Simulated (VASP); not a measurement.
# MoPt (P-6m2) in VASP: further runs, part 2 of 2

VASP 6.6.1. The steps go on from the part before.

**4. Single point, PBEsol**

INCAR

```
PREC = Accurate ; ENCUT = 520
EDIFF = 1E-6 ; ISMEAR = -1
SIGMA = 0.01 ; LREAL = False
LASPH = True ; NELM = 80
ALGO = Normal ; ISIF = 2
LWAVE = False ; LCHARG = False
GGA = PS ; NBANDS = 19
```

KPOINTS

```
Automatic mesh
0
Gamma
  12 12 7
```

POSCAR

```
MoPt
1.0
    2.8214750000      0.0000000000      0.0000000000
   -1.4107375000      2.4434690261      0.0000000000
    0.0000000000      0.0000000000      4.5270880000
Mo Pt
1 1
Direct
    0.6666670000      0.3333330000      0.0000000000
    0.3333330000      0.6666670000      0.5000000000
```

Potentials or basis: VASP PAW PBE potentials, release 64 (Mo_sv, Pt).

Run with:

```bash
cat potpaw_PBE.64/Mo_sv/POTCAR potpaw_PBE.64/Pt/POTCAR > POTCAR
mpirun -np 1 vasp_std > vasp.out
```

OUTCAR:

```text
PREC = Accurate
   ENCUT = 520
   EDIFF = 1E-6
   ISMEAR = -1
   LREAL = False
   LASPH = True
   NELM = 80
   ISIF = 2
   GGA = PS

 ion  position               nearest neighbor table
   1  0.667  0.333  0.000-   2 2.79   2 2.79   2 2.79   2 2.79   2 2.79   2 2.79
   2  0.333  0.667  0.500-   1 2.79   1 2.79   1 2.79   1 2.79   1 2.79   1 2.79

  LATTYP: Found a hexagonal cell.
 ALAT       =     2.8214750000
 C/A-ratio  =     1.6045111156

  Lattice vectors:

 A1 = (   2.8214750000,   0.0000000000,   0.0000000000)
 A2 = (  -1.4107375000,   2.4434690261,   0.0000000000)
 A3 = (   0.0000000000,   0.0000000000,   4.5270880000)

Analysis of symmetry for initial positions (statically):
=====================================================================
 Subroutine PRICEL returns:
 Original cell was already a primitive cell.

 Routine SETGRP: Setting up the symmetry group for a
 hexagonal supercell.

 Subroutine GETGRP returns: Found 12 space group operations
 (whereof 12 operations were pure point group operations)
 out of a pool of 24 trial point group operations.

The static configuration has the point symmetry D_3h.

Analysis of symmetry for dynamics (positions and initial velocities):
=====================================================================
 Subroutine PRICEL returns:
 Original cell was already a primitive cell.

 Routine SETGRP: Setting up the symmetry group for a
 hexagonal supercell.

 Subroutine GETGRP returns: Found 12 space group operations
 (whereof 12 operations were pure point group operations)
 out of a pool of 24 trial point group operations.

The dynamic configuration has the point symmetry D_3h.

 Subroutine INISYM returns: Found 12 space group operations
 (whereof 12 operations are pure point group operations),
 and found     1 'primitive' translations

----------------------------------------------------------------------------------------

[... 108 lines left out ...]
   EFERMI_NEDOS =   21; number of points for ismear=-14 and -15
   IALGO  =     38    algorithm
   IMIX   =      4    mixing-type and parameters
     AMIX     =   0.40;   BMIX     =  1.00
     AMIX_MAG =   1.60;   BMIX_MAG =  1.00
  volume/ion in A,a.u.               =      15.61       105.31
  Fermi-wavevector in a.u.,A,eV,Ry     =   1.499839  2.834284 30.606529  2.249516
  Thomas-Fermi vector in A             =   2.611417
   LORBIT       =      0    0 simple, 1 ext, 2 COOP (PROOUT), +10 PAW based schemes
   GGA     = PS    functional components
   LHFCALC =     F    Hartree Fock is set to
   AEXX    =    0.0000 exact exchange contribution
   IVDW    =     0    specifies the selected vdW correction
   LEPSILON=     F    determine dielectric tensor
   LRPA    =     F    only Hartree local field effects (RPA)
 non-spin polarized calculation
  energy-cutoff  :      520.00
  volume of cell :       31.21
 maximum number of plane-waves:       856
 NGX is ok and might be reduce to    24
   NGX = 11   NGY = 11   NGZ = 17

 number of electron      24.0000004 magnetization

 Free energy of the ion-electron system (eV)
  ---------------------------------------------------
  ext. energy  EPLUGINS =         0.00000000
  ---------------------------------------------------
  free energy    TOTEN  =       -19.06021654 eV

  energy without entropy =      -19.05966603  energy(sigma->0) =      -19.05994129

 E-fermi :  11.6645     XC(G=0): -13.4891

 val. band max:       11.6386292314   @ k =   0.3333   0.0833   0.4286
 cond. band min:      11.6810320691   @ k =   0.2500   0.0833   0.1429
 fundamental gap:      0.0424028377
 Fermi energy:        11.6645417224

 k-point     1 :       0.0000    0.0000    0.0000
  band No.  band energies     occupation
      1     -49.3745      2.00000
      2     -23.5871      2.00000
      3     -22.8580      2.00000
      4     -22.8580      2.00000
      5       2.4062      2.00000
      6       5.3390      2.00000
[... 505 lines left out ...]
      6       6.1120      2.00000
[... 11 lines left out ...]
     18      22.4641      0.00000
     19      25.4019      0.00000

 [... further k-points ...]

------------------------ aborting loop because EDIFF is reached ----------------------------------------

  FORCE on cell =-STRESS in cart. coord.  units (eV):
  Direction    XX          YY          ZZ          XY          YZ          ZX
  --------------------------------------------------------------------------------------
  -------------------------------------------------------------------------------------
  Total       -2.1706890     -2.1706890     -1.9322283      0.0000000     -0.0000000      0.0000000
  in kB     -111.4310440   -111.4310440    -99.1898048      0.0000000     -0.0000000      0.0000000
  external PRESSURE =    -107.3506309 kB  Pullay stress =       0.0000000 kB

 VOLUME and BASIS-vectors are now :
 -----------------------------------------------------------------------------
  energy-cutoff  :      520.00
  volume of cell :       31.21
      direct lattice vectors                 reciprocal lattice vectors
     2.821475000  0.000000000  0.000000000     0.354424547  0.204627108  0.000000000
    -1.410737500  2.443469026  0.000000000     0.000000000  0.409254216  0.000000000
     0.000000000  0.000000000  4.527088000     0.000000000  0.000000000  0.220892547

 POSITION                                       TOTAL-FORCE (eV/Angst)
 -----------------------------------------------------------------------------------
      1.41074      0.81449      0.00000        -0.000000      0.000000      0.000000
     -0.00000      1.62898      2.26354         0.000000      0.000000      0.000000
 -----------------------------------------------------------------------------------
    total drift:                               -0.002116      0.001222      0.000000

  FREE ENERGIE OF THE ION-ELECTRON SYSTEM (eV)
  ---------------------------------------------------
  free  energy   TOTEN  =       -19.0602165421 eV

  energy  without entropy=      -19.0596660327  energy(sigma->0) =      -19.05994129
```

OSZICAR:

```text
N       E                     dE             d eps       ncg     rms          rms(c)
DAV:   1     0.190972743752E+03    0.19097E+03   -0.14418E+04  2888   0.127E+03
DAV:   2    -0.165220249429E+02   -0.20749E+03   -0.20265E+03  3226   0.360E+02
DAV:   3    -0.206337734452E+02   -0.41117E+01   -0.40772E+01  3281   0.507E+01
DAV:   4    -0.206533957599E+02   -0.19622E-01   -0.19619E-01  3191   0.374E+00
DAV:   5    -0.206535872131E+02   -0.19145E-03   -0.19145E-03  3214   0.374E-01    0.180E+01
DAV:   6    -0.197961647137E+02    0.85742E+00   -0.10233E+01  3147   0.188E+01    0.105E+01
DAV:   7    -0.193170394910E+02    0.47913E+00   -0.64140E+00  3011   0.138E+01    0.386E+00
DAV:   8    -0.190707210931E+02    0.24632E+00   -0.14403E+00  3008   0.596E+00    0.163E+00
DAV:   9    -0.190638637224E+02    0.68574E-02   -0.79754E-02  3146   0.157E+00    0.571E-01
DAV:  10    -0.190602077310E+02    0.36560E-02   -0.20269E-02  3119   0.773E-01    0.944E-02
DAV:  11    -0.190602301689E+02   -0.22438E-04   -0.24921E-04  3233   0.113E-01    0.362E-02
DAV:  12    -0.190602156090E+02    0.14560E-04   -0.89951E-05  3140   0.659E-02    0.189E-02
DAV:  13    -0.190602166099E+02   -0.10010E-05   -0.26351E-06  2613   0.140E-02    0.216E-03
DAV:  14    -0.190602165421E+02    0.67780E-07   -0.12930E-07  1666   0.300E-03
   1 F= -.19060217E+02 E0= -.19059941E+02  d E =-.550509E-03
```

Wall time 60 s (1 thread of AMD EPYC 7R13 (Zen 3), shared host); peak memory 0.16 GiB.

What came out:

```yaml
Free_energy: -19.0602 eV
Pressure: -10.7 GPa
Band_gap_on_the_k_mesh: zero (bands 12 and 13 overlap by 1.64 eV)
```

Caveat: the cell stands under tension; the PAW data sets were made with another functional, which shifts forces and pressure a little; spin-orbit coupling is left out, which moves the levels of the heavy elements.
